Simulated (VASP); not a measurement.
# LaIn3 (Pm-3m) in VASP: notebook

Runs on LaIn3. Level: r2SCAN. Tasks: single point.

Program: VASP 6.6.1. These are calculated values, not measurements. Logs are shortened: lines on timing, memory, paths and dates and some standing lists are left out, and cuts for length are marked.

### Step 1. The cell of the first run

Symmetry: Pm-3m, No. 221, cubic system. Conventional cell: a = 4.806 Å, b = 4.806 Å, c = 4.806 Å, α = 90.00°, β = 90.00°, γ = 90.00°. La (site symmetry m-3m) has 12 In at 3.40 Å within 4.5 Å. Within 4.5 Å of In (site symmetry 4/mmm) lie 4 La at 3.40 Å and 8 In at 3.40 Å.

### Step 2. Single point, r2SCAN

POSCAR

```
LaIn3
1.0
    4.8056671466      0.0000000000      0.0000000000
    0.0000000000      4.8056671466      0.0000000000
    0.0000000000      0.0000000000      4.8056671466
La In
1 3
Direct
    0.0000000000      0.0000000000      0.0000000000
    0.5000000000      0.0000000000      0.5000000000
    0.0000000000      0.5000000000      0.5000000000
    0.5000000000      0.5000000000      0.0000000000
```

INCAR.step1

```
  ALGO = Normal
  EDIFF = 1E-4
  ENCUT = 520
  GGA = PE
  ISMEAR = 1
  LASPH = True
  LCHARG = False
  LREAL = False
  LWAVE = True
  NBANDS = 33
  NELM = 60
  PREC = Accurate
  SIGMA = 0.1
```

INCAR.step2

```
  ALGO = Normal
  EDIFF = 1E-6
  ENCUT = 520
  ISIF = 2
  ISMEAR = 1
  ISTART = 1
  LASPH = True
  LCHARG = True
  LELF = True
  LMIXTAU = True
  LREAL = False
  LVHAR = True
  LWAVE = False
  METAGGA = R2SCAN
  NBANDS = 33
  NELM = 60
  PREC = Accurate
  SIGMA = 0.1
```

KPOINTS

```
k-points
0
Gamma
  5 5 5
```

Potentials or basis: VASP PAW PBE potentials, release 64 (La, In_d).

The run is started by

```sh
> cat potpaw_PBE.64/La/POTCAR potpaw_PBE.64/In_d/POTCAR > POTCAR
> cp INCAR.step1 INCAR
> mpirun -np 1 vasp_std > vasp.out
> cp INCAR.step2 INCAR
> mpirun -np 1 vasp_std > vasp.out
```

OUTCAR:

```text
EDIFF = 1E-6
   ENCUT = 520
   ISIF = 2
   ISMEAR = 1
   ISTART = 1
   LASPH = True
   LREAL = False
   METAGGA = R2SCAN
   NELM = 60
   PREC = Accurate

 ion  position               nearest neighbor table
   1  0.000  0.000  0.000-   2 3.40   3 3.40   4 3.40   2 3.40   3 3.40   3 3.40   4 3.40   3 3.40
                             2 3.40   4 3.40   2 3.40   4 3.40
   2  0.500  0.000  0.500-   1 3.40   3 3.40   4 3.40   1 3.40   4 3.40   3 3.40   4 3.40   4 3.40
                             1 3.40   3 3.40   1 3.40   3 3.40
   3  0.000  0.500  0.500-   1 3.40   2 3.40   4 3.40   1 3.40   4 3.40   1 3.40   2 3.40   1 3.40
                             2 3.40   4 3.40   4 3.40   2 3.40
   4  0.500  0.500  0.000-   1 3.40   2 3.40   3 3.40   2 3.40   3 3.40   1 3.40   2 3.40   2 3.40
                             1 3.40   3 3.40   3 3.40   1 3.40

  LATTYP: Found a simple cubic cell.
 ALAT       =     4.8056671466

  Lattice vectors:

 A1 = (   4.8056671466,   0.0000000000,   0.0000000000)
 A2 = (   0.0000000000,   4.8056671466,   0.0000000000)
 A3 = (   0.0000000000,   0.0000000000,   4.8056671466)

Analysis of symmetry for initial positions (statically):
=====================================================================
 Subroutine PRICEL returns:
 Original cell was already a primitive cell.

 Routine SETGRP: Setting up the symmetry group for a
 simple cubic supercell.

 Subroutine GETGRP returns: Found 48 space group operations
 (whereof 48 operations were pure point group operations)
 out of a pool of 48 trial point group operations.

The static configuration has the point symmetry O_h .

Analysis of symmetry for dynamics (positions and initial velocities):
=====================================================================
 Subroutine PRICEL returns:
 Original cell was already a primitive cell.

 Routine SETGRP: Setting up the symmetry group for a
 simple cubic supercell.

 Subroutine GETGRP returns: Found 48 space group operations
 (whereof 48 operations were pure point group operations)
 out of a pool of 48 trial point group operations.

The dynamic configuration has the point symmetry O_h .

 Subroutine INISYM returns: Found 48 space group operations
 (whereof 48 operations are pure point group operations),
 and found     1 'primitive' translations

[... 82 lines left out ...]
   NELM   =     60;   NELMIN=  2; NELMDL=  0     # of ELM steps
   EDIFF  = 0.1E-05   stopping-criterion for ELM
   LREAL  =      F    real-space projection
   EDIFFG = 0.1E-04   stopping-criterion for IOM
   NSW    =      0    number of steps for IOM
   IBRION =     -1    ionic relax: 0-MD 1-quasi-New 2-CG
   NFREE  =      0    steps in history (QN), initial steepest desc. (CG)
   ISIF   =      2    stress and relaxation
   ISYM   =      2    0-nonsym 1-usesym 2-fastsym
   POTIM  = 0.5000    time-step for ionic-motion
   TEBEG  =    0.0;   TEEND  =   0.0 temperature during run
   PSTRESS=    0.0 pullay stress
   NELECT =      50.0000    total number of electrons
   NUPDOWN=      -1.0000    fix difference up-down
   EMIN   =  10.00;   EMAX   =-10.00  energy-range for DOS
   EFERMI =   0.00;   METHOD = LEGACY
   ISMEAR =     1;   SIGMA  =   0.10  broadening in eV -4-tet -1-fermi 0-gaus
   EFERMI_NEDOS =   21; number of points for ismear=-14 and -15
   IALGO  =     38    algorithm
   IMIX   =      4    mixing-type and parameters
     AMIX     =   0.40;   BMIX     =  1.00
     AMIX_MAG =   1.60;   BMIX_MAG =  1.00
  volume/ion in A,a.u.               =      27.75       187.24
  Fermi-wavevector in a.u.,A,eV,Ry     =   1.255002  2.371610 21.429590  1.575030
  Thomas-Fermi vector in A             =   2.388780
   LORBIT       =      0    0 simple, 1 ext, 2 COOP (PROOUT), +10 PAW based schemes
   METAGGA = R2SCAN    functional components
   LHFCALC =     F    Hartree Fock is set to
   AEXX    =    0.0000 exact exchange contribution
   IVDW    =     0    specifies the selected vdW correction
   LEPSILON=     F    determine dielectric tensor
   LRPA    =     F    only Hartree local field effects (RPA)
 non-spin polarized calculation
 Methfessel and Paxton  Order N= 1 SIGMA  =   0.10
  energy-cutoff  :      520.00
  volume of cell :      110.98
 maximum number of plane-waves:      3005
 NGX is ok and might be reduce to    36
   NGX = 17   NGY = 17   NGZ = 17

 number of electron      50.0000022 magnetization

 Free energy of the ion-electron system (eV)
  ---------------------------------------------------
  ext. energy  EPLUGINS =         0.00000000
  ---------------------------------------------------
  free energy    TOTEN  =       -99.82459804 eV

  energy without entropy =      -99.81961770  energy(sigma->0) =      -99.82293793

 E-fermi :   7.7074     XC(G=0): -11.0153

 val. band max:        7.6654467333   @ k =   0.4000   0.4000   0.2000
 cond. band min:       7.7282903926   @ k =   0.4000   0.2000   0.0000
 fundamental gap:      0.0628436593
 Fermi energy:         7.7073972856

 k-point     1 :       0.0000    0.0000    0.0000
  band No.  band energies     occupation
      1     -26.0133      2.00000
      2      -9.3386      2.00000
      3      -9.3386      2.00000
      4      -9.3386      2.00000
      5      -7.2620      2.00000
      6      -7.2620      2.00000
[... 349 lines left out ...]
     32      10.2644      0.00000
     33      10.4015      0.00000

------------------------ aborting loop because EDIFF is reached ----------------------------------------

  FORCE on cell =-STRESS in cart. coord.  units (eV):
  Direction    XX          YY          ZZ          XY          YZ          ZX
  --------------------------------------------------------------------------------------
  -------------------------------------------------------------------------------------
  Total       -1.0731858     -1.0731858     -1.0731858     -0.0000000      0.0000000     -0.0000000
  in kB      -15.4926044    -15.4926044    -15.4926044     -0.0000000      0.0000000     -0.0000000
  external PRESSURE =     -15.4926044 kB  Pullay stress =       0.0000000 kB

 VOLUME and BASIS-vectors are now :
 -----------------------------------------------------------------------------
  energy-cutoff  :      520.00
  volume of cell :      110.98
      direct lattice vectors                 reciprocal lattice vectors
     4.805667147  0.000000000  0.000000000     0.208087653  0.000000000  0.000000000
     0.000000000  4.805667147  0.000000000     0.000000000  0.208087653  0.000000000
     0.000000000  0.000000000  4.805667147     0.000000000  0.000000000  0.208087653

 POSITION                                       TOTAL-FORCE (eV/Angst)
 -----------------------------------------------------------------------------------
      0.00000      0.00000      0.00000         0.000000      0.000000      0.000000
      2.40283      0.00000      2.40283         0.000000      0.000000      0.000000
      0.00000      2.40283      2.40283         0.000000      0.000000      0.000000
      2.40283      2.40283      0.00000         0.000000      0.000000      0.000000
 -----------------------------------------------------------------------------------
    total drift:                               -0.000000      0.000000      0.000000

  FREE ENERGIE OF THE ION-ELECTRON SYSTEM (eV)
  ---------------------------------------------------
  free  energy   TOTEN  =       -99.8245980377 eV

  energy  without entropy=      -99.8196177037  energy(sigma->0) =      -99.82293793
```

OUTCAR.step1:

```text
EDIFF = 1E-4
   ENCUT = 520
   GGA = PE
   ISMEAR = 1
[... 576 lines left out ...]
      0.00000      0.00000      0.00000         0.000000      0.000000      0.000000
      2.40283      0.00000      2.40283         0.000000      0.000000      0.000000
      0.00000      2.40283      2.40283         0.000000      0.000000      0.000000
      2.40283      2.40283      0.00000         0.000000      0.000000      0.000000
 -----------------------------------------------------------------------------------
    total drift:                                0.000000      0.000000      0.000000

  FREE ENERGIE OF THE ION-ELECTRON SYSTEM (eV)
  ---------------------------------------------------
  free  energy   TOTEN  =       -14.5232962231 eV

  energy  without entropy=      -14.5146213300  energy(sigma->0) =      -14.52040459
```

It took 1.7 min on 1 thread of Intel Xeon 8481C, shared host; peak memory 0.24 GiB.

Results:

* Free energy: -99.8246 eV
* Pressure: -1.5 GPa
* Band gap on the k mesh: zero (bands 25 and 26 overlap by 1.40 eV)

Caveat: an empty level that is flat over the whole mesh can mark a ghost state of the potentials, or a narrow d or f band; the PAW data sets were made with another functional, which shifts forces and pressure a little; spin-orbit coupling is left out, which moves the levels of the heavy elements.

### Step 3. Single point, r2SCAN

This run uses another cell than the first one, of 25.57 Å³/atom.

POSCAR

```
LaIn3
1.0
    4.6765930623      0.0000000000      0.0000000000
    0.0000000000      4.6765930623      0.0000000000
    0.0000000000      0.0000000000      4.6765930623
La In
1 3
Direct
    0.0000000000      0.0000000000      0.0000000000
    0.5000000000      0.0000000000      0.5000000000
    0.0000000000      0.5000000000      0.5000000000
    0.5000000000      0.5000000000      0.0000000000
```

INCAR.step1

```
SYSTEM = LaIn3
PREC = Accurate
ENCUT = 520
ISMEAR = 1
SIGMA = 0.1
LREAL = .FALSE.
LASPH = .TRUE.
NELM = 60
NBANDS = 33
GGA = PE
ALGO = Normal
EDIFF = 1E-4
LWAVE = .TRUE.
LCHARG = .FALSE.
```

INCAR.step2

```
SYSTEM = LaIn3
PREC = Accurate
ENCUT = 520
EDIFF = 1E-6
ISMEAR = 1
SIGMA = 0.1
LREAL = .FALSE.
LASPH = .TRUE.
NELM = 60
ALGO = Normal
ISIF = 2
LWAVE = .FALSE.
LCHARG = .FALSE.
METAGGA = R2SCAN
LMIXTAU = .TRUE.
NBANDS = 33
ISTART = 1
```

KPOINTS

```
regular mesh
0
G
  5 5 5
  0 0 0
```

Potentials or basis: VASP PAW PBE potentials, release 64 (La, In_d).

The run is started by

```sh
> cat potpaw_PBE.64/La/POTCAR potpaw_PBE.64/In_d/POTCAR > POTCAR
> cp INCAR.step1 INCAR
> mpirun -np 1 vasp_std > vasp.out
> cp INCAR.step2 INCAR
> mpirun -np 1 vasp_std > vasp.out
```

Run time: 2.3 min. Hardware: 1 thread of Intel Xeon 8481C, shared host; peak memory 0.23 GiB.

The run converged. Its results:

* Free energy: -99.7900 eV
* Pressure: 3.2 GPa
* Band gap on the k mesh: zero (bands 25 and 26 overlap by 1.48 eV)

Levels at points of the mesh, in eV from the Fermi level:
```
           k point  band 22  band 23  band 24  band 25  band 26  band 27  band 28  band 29
(0.00, 0.00, 0.00)    -3.02    -1.20    -1.20    -1.20     1.99     1.99     1.99     2.54
```

Caveat: the cell stands under pressure; the PAW data sets were made with another functional, which shifts forces and pressure a little; spin-orbit coupling is left out, which moves the levels of the heavy elements.

### Step 4. Single point, r2SCAN

This run uses another cell than the first one, of 28.83 Å³/atom.

POSCAR

```
LaIn3
1.0
    4.8676825949      0.0000000000      0.0000000000
    0.0000000000      4.8676825949      0.0000000000
    0.0000000000      0.0000000000      4.8676825949
La In
1 3
Direct
    0.0000000000      0.0000000000      0.0000000000
    0.5000000000      0.0000000000      0.5000000000
    0.0000000000      0.5000000000      0.5000000000
    0.5000000000      0.5000000000      0.0000000000
```

INCAR.step1

```
SYSTEM = LaIn3
ALGO     = Normal         ! electronic algorithm
EDIFF    = 1E-4           ! SCF threshold, eV
ENCUT    = 520            ! plane-wave cutoff, eV
GGA      = PE             ! functional
ISMEAR   = 1              ! smearing method
LASPH    = .TRUE.         ! aspherical terms in the spheres
LCHARG   = .FALSE.        ! write CHGCAR
LREAL    = .FALSE.        ! projectors in reciprocal space
LWAVE    = .TRUE.         ! write WAVECAR
NBANDS   = 33             ! bands
NELM     = 80             ! most SCF steps
PREC     = Accurate       ! precision mode
SIGMA    = 0.1            ! smearing width, eV
```

INCAR.step2

```
SYSTEM = LaIn3
ALGO     = Normal         ! electronic algorithm
EDIFF    = 1E-7           ! SCF threshold, eV
ENCUT    = 520            ! plane-wave cutoff, eV
ISIF     = 2              ! what is computed and relaxed
ISMEAR   = 1              ! smearing method
ISTART   = 1            
LASPH    = .TRUE.         ! aspherical terms in the spheres
LCHARG   = .FALSE.        ! write CHGCAR
LMIXTAU  = .TRUE.       
LREAL    = .FALSE.        ! projectors in reciprocal space
LWAVE    = .FALSE.        ! write WAVECAR
METAGGA  = R2SCAN         ! meta-GGA
NBANDS   = 33             ! bands
NELM     = 80             ! most SCF steps
PREC     = Accurate       ! precision mode
SIGMA    = 0.1            ! smearing width, eV
```

KPOINTS

```
k-points
0
G
  5 5 5
  0 0 0
```

The run is started by

```sh
> cat potpaw_PBE.64/La/POTCAR potpaw_PBE.64/In_d/POTCAR > POTCAR
> cp INCAR.step1 INCAR
> mpirun -np 1 vasp_std > vasp.out
> cp INCAR.step2 INCAR
> mpirun -np 1 vasp_std > vasp.out
```

Wall time 67 s (1 thread of Intel Xeon 8481C, shared host); peak memory 0.24 GiB.

The run converged. Its results:

| Property | Result |
| --- | --- |
| Free energy | -99.7632 eV |
| Pressure | -3.0 GPa |
| Band gap on the k mesh | zero (bands 25 and 26 overlap by 1.36 eV) |

Levels at points of the mesh, in eV from the Fermi level:
```
           k point  band 22  band 23  band 24  band 25  band 26  band 27  band 28  band 29
(0.00, 0.00, 0.00)    -2.92    -0.97    -0.97    -0.97     1.88     1.88     1.88     2.42
```

Caveat: the cell stands under tension; the PAW data sets were made with another functional, which shifts forces and pressure a little; spin-orbit coupling is left out, which moves the levels of the heavy elements.

### Step 5. The runs side by side

| cell | gap on the mesh (eV) | pressure (GPa) |
| --- | --- | --- |
| a = 4.806 Å, 4 atoms | none | -1.5 |
| a = 4.677 Å, 4 atoms | none | 3.2 |
| a = 4.868 Å, 4 atoms | none | -3.0 |

Alike in all rows: task single point; level r2SCAN; potentials or basis VASP PAW PBE potentials, release 64 (La, In_d); no spin polarisation; k mesh 5 × 5 × 5; cutoff (eV) 520; smearing methfessel-paxton 0.1 eV.

Caveats: the PAW data sets were made with another functional, which shifts forces and pressure a little; spin-orbit coupling is left out, which moves the levels of the heavy elements; an empty level that is flat over the whole mesh can mark a ghost state of the potentials, or a narrow d or f band (at least some runs); the cell stands under pressure (at least some runs); the cell stands under tension (at least some runs).

Total energies depend on the potentials used, so only differences within one code and one set of settings carry meaning.

The gap in the log of VASP goes by the Fermi energy; the results here count the filled bands.